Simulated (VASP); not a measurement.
# Mo2Rh (Fm-3m) in VASP: a series of runs

Mo2Rh is run at these levels: PBE; tasks: single point, relaxation of cell and atoms.

All numbers are computed with VASP 6.6.1; they aren't measurements. Logs are shortened: lines on timing, memory, paths and dates and some standing lists are left out, and cuts for length are marked.

## 1. The cell of the first run

The structure is cubic, space group Fm-3m (No. 225). The conventional cell has a = 5.984 Å, b = 5.984 Å, c = 5.984 Å, α = 90.00°, β = 90.00°, γ = 90.00°. Mo (site symmetry -43m) has 4 Rh at 2.59 Å and 6 Mo at 2.99 Å within 3.4 Å. Within 3.4 Å of Rh (site symmetry m-3m) lie 8 Mo at 2.59 Å.

## 2. Single point, PBE

The input, INCAR:

```
SYSTEM = Mo2Rh
PREC     = Accurate       ! precision mode
ENCUT    = 500            ! plane-wave cutoff, eV
EDIFF    = 1E-6           ! SCF threshold, eV
ISMEAR   = 0              ! smearing method
SIGMA    = 0.1            ! smearing width, eV
LREAL    = .FALSE.        ! projectors in reciprocal space
LASPH    = .TRUE.         ! aspherical terms in the spheres
NELM     = 120            ! most SCF steps
ALGO     = Normal         ! electronic algorithm
ISIF     = 2              ! what is computed and relaxed
LWAVE    = .FALSE.        ! write WAVECAR
LCHARG   = .TRUE.         ! write CHGCAR
GGA      = PE             ! functional
LELF     = .TRUE.         ! ELF
LVHAR    = .TRUE.       
NBANDS   = 28             ! bands
GGA_COMPAT= .FALSE.
```

The input, KPOINTS:

```
Automatic mesh
0
G
  14 14 14
  0 0 0
```

The input, POSCAR:

```
Mo2Rh
1.0
    0.0000000000      2.9917703007      2.9917703007
    2.9917703007      0.0000000000      2.9917703007
    2.9917703007      2.9917703007      0.0000000000
Mo Rh
2 1
Direct
    0.7500000000      0.7500000000      0.7500000000
    0.2500000000      0.2500000000      0.2500000000
    0.0000000000      0.0000000000      0.0000000000
```

Potentials or basis: VASP PAW PBE potentials, release 64 (Mo_sv, Rh_pv).

Launch:

```
cat potpaw_PBE.64/Mo_sv/POTCAR potpaw_PBE.64/Rh_pv/POTCAR > POTCAR
mpirun -np 1 vasp_std > vasp.out
```

OUTCAR:

```text
SYSTEM = Mo2Rh
   PREC = Accurate
   ENCUT = 500
   EDIFF = 1E-6
   ISMEAR = 0
   LREAL = .FALSE.
   LASPH = .TRUE.
   NELM = 120
   ISIF = 2
   GGA = PE

 ion  position               nearest neighbor table
   1  0.750  0.750  0.750-   3 2.59   3 2.59   3 2.59   3 2.59   2 2.99   2 2.99   2 2.99   2 2.99
                             2 2.99   2 2.99
   2  0.250  0.250  0.250-   3 2.59   3 2.59   3 2.59   3 2.59   1 2.99   1 2.99   1 2.99   1 2.99
                             1 2.99   1 2.99
   3  0.000  0.000  0.000-   1 2.59   1 2.59   1 2.59   2 2.59   2 2.59   2 2.59   2 2.59   1 2.59

  LATTYP: Found a face centered cubic cell.
 ALAT       =     5.9835406014

  Lattice vectors:

 A1 = (   0.0000000000,   2.9917703007,   2.9917703007)
 A2 = (   2.9917703007,   0.0000000000,   2.9917703007)
 A3 = (   2.9917703007,   2.9917703007,   0.0000000000)

Analysis of symmetry for initial positions (statically):
=====================================================================
 Subroutine PRICEL returns:
 Original cell was already a primitive cell.

 Routine SETGRP: Setting up the symmetry group for a
 face centered cubic supercell.

 Subroutine GETGRP returns: Found 48 space group operations
 (whereof 48 operations were pure point group operations)
 out of a pool of 48 trial point group operations.

The static configuration has the point symmetry O_h .

Analysis of symmetry for dynamics (positions and initial velocities):
=====================================================================
 Subroutine PRICEL returns:
 Original cell was already a primitive cell.

 Routine SETGRP: Setting up the symmetry group for a
 face centered cubic supercell.

 Subroutine GETGRP returns: Found 48 space group operations
 (whereof 48 operations were pure point group operations)
 out of a pool of 48 trial point group operations.

The dynamic configuration has the point symmetry O_h .

 Subroutine INISYM returns: Found 48 space group operations
 (whereof 48 operations are pure point group operations),
 and found     1 'primitive' translations

----------------------------------------------------------------------------------------

                                     Primitive cell

  volume of cell :      53.5568

  direct lattice vectors                    reciprocal lattice vectors
     0.000000000  2.991770301  2.991770301    -0.167125130  0.167125130  0.167125130
     2.991770301  0.000000000  2.991770301     0.167125130 -0.167125130  0.167125130
     2.991770301  2.991770301  0.000000000     0.167125130  0.167125130 -0.167125130

  length of vectors
     4.231002135  4.231002135  4.231002135     0.289469216  0.289469216  0.289469216

  position of ions in fractional coordinates (direct lattice)
     0.750000000  0.750000000  0.750000000
     0.250000000  0.250000000  0.250000000
     0.000000000  0.000000000  0.000000000

  ion indices of the primitive-cell ions
   primitive index   ion index
                 1           1
                 2           2
                 3           3

----------------------------------------------------------------------------------------

 KPOINTS: Automatic mesh

Automatic generation of k-mesh.
 Grid dimensions read from file:
 generate k-points for:   14   14   14

 Generating k-lattice:

  Cartesian coordinates                     Fractional coordinates (reciprocal lattice)
    -0.011937509  0.011937509  0.011937509     0.071428571  0.000000000  0.000000000
     0.011937509 -0.011937509  0.011937509     0.000000000  0.071428571  0.000000000
     0.011937509  0.011937509 -0.011937509     0.000000000  0.000000000  0.071428571

  Length of vectors
     0.020676373  0.020676373  0.020676373

  Shift w.r.t. Gamma in fractional coordinates (k-lattice)
     0.000000000  0.000000000  0.000000000

 Subroutine IBZKPT returns following result:
 ===========================================

 Found    104 irreducible k-points:

 Following reciprocal coordinates:
            Coordinates               Weight
  0.000000  0.000000  0.000000      1.000000
  0.071429  0.000000  0.000000      8.000000
  0.142857  0.000000  0.000000      8.000000
  0.214286  0.000000  0.000000      8.000000
  0.285714  0.000000  0.000000      8.000000
  0.357143  0.000000  0.000000      8.000000
[... 16 lines left out ...]
  0.214286  0.142857  0.000000     24.000000
  0.285714  0.142857  0.000000     24.000000
 [... further k-points ...]
   k-points           NKPTS =    104   k-points in BZ     NKDIM =    104   number of bands    NBANDS=     28
   number of dos      NEDOS =    301   number of ions     NIONS =      3
   total plane-waves  NPLWV =  32768
   dimension x,y,z NGX =    32 NGY =   32 NGZ =   32
   dimension x,y,z NGXF=    64 NGYF=   64 NGZF=   64
   ions per type =               2   1
   NGX,Y,Z   is equivalent  to a cutoff of  12.57, 12.57, 12.57 a.u.
   NGXF,Y,Z  is equivalent  to a cutoff of  25.15, 25.15, 25.15 a.u.
 SYSTEM =  Mo2Rh
   PREC   = accura    normal or accurate (medium, high low for compatibility)
   ISTART =      0    job   : 0-new  1-cont  2-samecut
   ICHARG =      2    charge: 1-file 2-atom 10-const
   ISPIN  =      1    spin polarized calculation?
   LNONCOLLINEAR =      F non collinear calculations
   LSORBIT =      F    spin-orbit coupling
   LASPH  =      T    aspherical Exc in radial PAW
   ENCUT  =  500.0 eV  36.75 Ry    6.06 a.u.   7.71  7.71  7.71*2*pi/ulx,y,z
   NELM   =    120;   NELMIN=  2; NELMDL= -5     # of ELM steps
   EDIFF  = 0.1E-05   stopping-criterion for ELM
   LREAL  =      F    real-space projection
   EDIFFG = 0.1E-04   stopping-criterion for IOM
   NSW    =      0    number of steps for IOM
   IBRION =     -1    ionic relax: 0-MD 1-quasi-New 2-CG
   NFREE  =      0    steps in history (QN), initial steepest desc. (CG)
   ISIF   =      2    stress and relaxation
   ISYM   =      2    0-nonsym 1-usesym 2-fastsym
   POTIM  = 0.5000    time-step for ionic-motion
   TEBEG  =    0.0;   TEEND  =   0.0 temperature during run
   PSTRESS=    0.0 pullay stress
   NELECT =      43.0000    total number of electrons
   NUPDOWN=      -1.0000    fix difference up-down
   EMIN   =  10.00;   EMAX   =-10.00  energy-range for DOS
   EFERMI =   0.00;   METHOD = LEGACY
   ISMEAR =     0;   SIGMA  =   0.10  broadening in eV -4-tet -1-fermi 0-gaus
   EFERMI_NEDOS =   21; number of points for ismear=-14 and -15
   IALGO  =     38    algorithm
   IMIX   =      4    mixing-type and parameters
     AMIX     =   0.40;   BMIX     =  1.00
     AMIX_MAG =   1.60;   BMIX_MAG =  1.00
  volume/ion in A,a.u.               =      17.85       120.47
  Fermi-wavevector in a.u.,A,eV,Ry     =   1.521573  2.875356 31.499988  2.315184
  Thomas-Fermi vector in A             =   2.630270
   LORBIT       =      0    0 simple, 1 ext, 2 COOP (PROOUT), +10 PAW based schemes
   GGA     = PE    functional components
   LHFCALC =     F    Hartree Fock is set to
   AEXX    =    0.0000 exact exchange contribution
   IVDW    =     0    specifies the selected vdW correction
   LEPSILON=     F    determine dielectric tensor
   LRPA    =     F    only Hartree local field effects (RPA)
 non-spin polarized calculation
 Gauss-broadening in eV      SIGMA  =   0.10
  energy-cutoff  :      500.00
  volume of cell :       53.56
 maximum number of plane-waves:      1381
   NGX = 15   NGY = 15   NGZ = 15

 number of electron      43.0000001 magnetization

 Free energy of the ion-electron system (eV)
  ---------------------------------------------------
  ext. energy  EPLUGINS =         0.00000000
  ---------------------------------------------------
  free energy    TOTEN  =       -26.88181665 eV

  energy without entropy =      -26.86758988  energy(sigma->0) =      -26.87470327

 E-fermi :   9.9502     XC(G=0): -12.3685

 val. band max:        9.9410926066   @ k =   0.1429   0.0714   0.0000
 cond. band min:       9.9502212146   @ k =  -0.3571   0.3571   0.0714
 fundamental gap:      0.0091286081
 Fermi energy:         9.9501765832

 k-point     1 :       0.0000    0.0000    0.0000
  band No.  band energies     occupation
      1     -51.1706      2.00000
      2     -51.0572      2.00000
      3     -37.3007      2.00000
      4     -37.3007      2.00000
      5     -37.3007      2.00000
      6     -25.3710      2.00000
[... 20 lines left out ...]
     27      13.1506      0.00000
     28      17.9362      0.00000

 k-point     2 :       0.0714    0.0000    0.0000
  band No.  band energies     occupation
      1     -51.1693      2.00000
      2     -51.0586      2.00000
      3     -37.3008      2.00000
      4     -37.3008      2.00000
      5     -37.3004      2.00000
      6     -25.3667      2.00000
[... 20 lines left out ...]
     27      13.0839      0.00000
     28      18.0455      0.00000

 k-point     3 :       0.1429    0.0000    0.0000
  band No.  band energies     occupation
      1     -51.1654      2.00000
      2     -51.0628      2.00000
      3     -37.3011      2.00000
      4     -37.3011      2.00000
      5     -37.2996      2.00000
      6     -25.3540      2.00000
[... 20 lines left out ...]
     27      12.8966      0.00000
     28      17.7680      0.00000

 k-point     4 :       0.2143    0.0000    0.0000
  band No.  band energies     occupation
      1     -51.1590      2.00000
      2     -51.0696      2.00000
      3     -37.3016      2.00000
      4     -37.3016      2.00000
      5     -37.2984      2.00000
      6     -25.3336      2.00000
[... 578 lines left out ...]
     27      13.1264      0.00000
     28      18.2626      0.00000

 k-point    23 :       0.2143    0.1429    0.0000
  band No.  band energies     occupation
      1     -51.1597      2.00000
      2     -51.0688      2.00000
      3     -37.3023      2.00000
      4     -37.3021      2.00000
      5     -37.2973      2.00000
      6     -25.3697      2.00000
[... 20 lines left out ...]
     27      13.0120      0.00000
     28      17.2716      0.00000

 k-point    24 :       0.2857    0.1429    0.0000
  band No.  band energies     occupation
      1     -51.1533      2.00000
      2     -51.0757      2.00000
      3     -37.3029      2.00000
      4     -37.3023      2.00000
      5     -37.2964      2.00000
      6     -25.3582      2.00000
[... 20 lines left out ...]
     27      12.7060      0.00000
     28      15.9697      0.00000

 [... further k-points ...]

------------------------ aborting loop because EDIFF is reached ----------------------------------------

  FORCE on cell =-STRESS in cart. coord.  units (eV):
  Direction    XX          YY          ZZ          XY          YZ          ZX
  --------------------------------------------------------------------------------------
  -------------------------------------------------------------------------------------
  Total        0.0754232      0.0754232      0.0754232      0.0000000      0.0000000     -0.0000000
  in kB        2.2563201      2.2563201      2.2563201      0.0000000      0.0000000     -0.0000000
  external PRESSURE =       2.2563201 kB  Pullay stress =       0.0000000 kB

 VOLUME and BASIS-vectors are now :
 -----------------------------------------------------------------------------
  energy-cutoff  :      500.00
  volume of cell :       53.56
      direct lattice vectors                 reciprocal lattice vectors
     0.000000000  2.991770301  2.991770301    -0.167125130  0.167125130  0.167125130
     2.991770301  0.000000000  2.991770301     0.167125130 -0.167125130  0.167125130
     2.991770301  2.991770301  0.000000000     0.167125130  0.167125130 -0.167125130

 POSITION                                       TOTAL-FORCE (eV/Angst)
 -----------------------------------------------------------------------------------
      4.48766      4.48766      4.48766         0.000000      0.000000      0.000000
      1.49589      1.49589      1.49589        -0.000000     -0.000000     -0.000000
      0.00000      0.00000      0.00000        -0.000000     -0.000000      0.000000
 -----------------------------------------------------------------------------------
    total drift:                                0.000000     -0.000000      0.000000

  FREE ENERGIE OF THE ION-ELECTRON SYSTEM (eV)
  ---------------------------------------------------
  free  energy   TOTEN  =       -26.8818166548 eV

  energy  without entropy=      -26.8675898816  energy(sigma->0) =      -26.87470327
```

Run time: 96 s. Hardware: 1 thread of Intel Xeon Platinum 8259CL at 2.50GHz (Skylake/Cascade Lake), shared host; peak memory 0.27 GiB.

Results:

| Quantity | Value |
| --- | --- |
| Free energy | -26.8818 eV |
| Pressure | 0.2 GPa |
| Band gap on the k mesh | zero (an odd number of electrons rules out a gap without spin polarisation) |

[end of part 1 of 2]
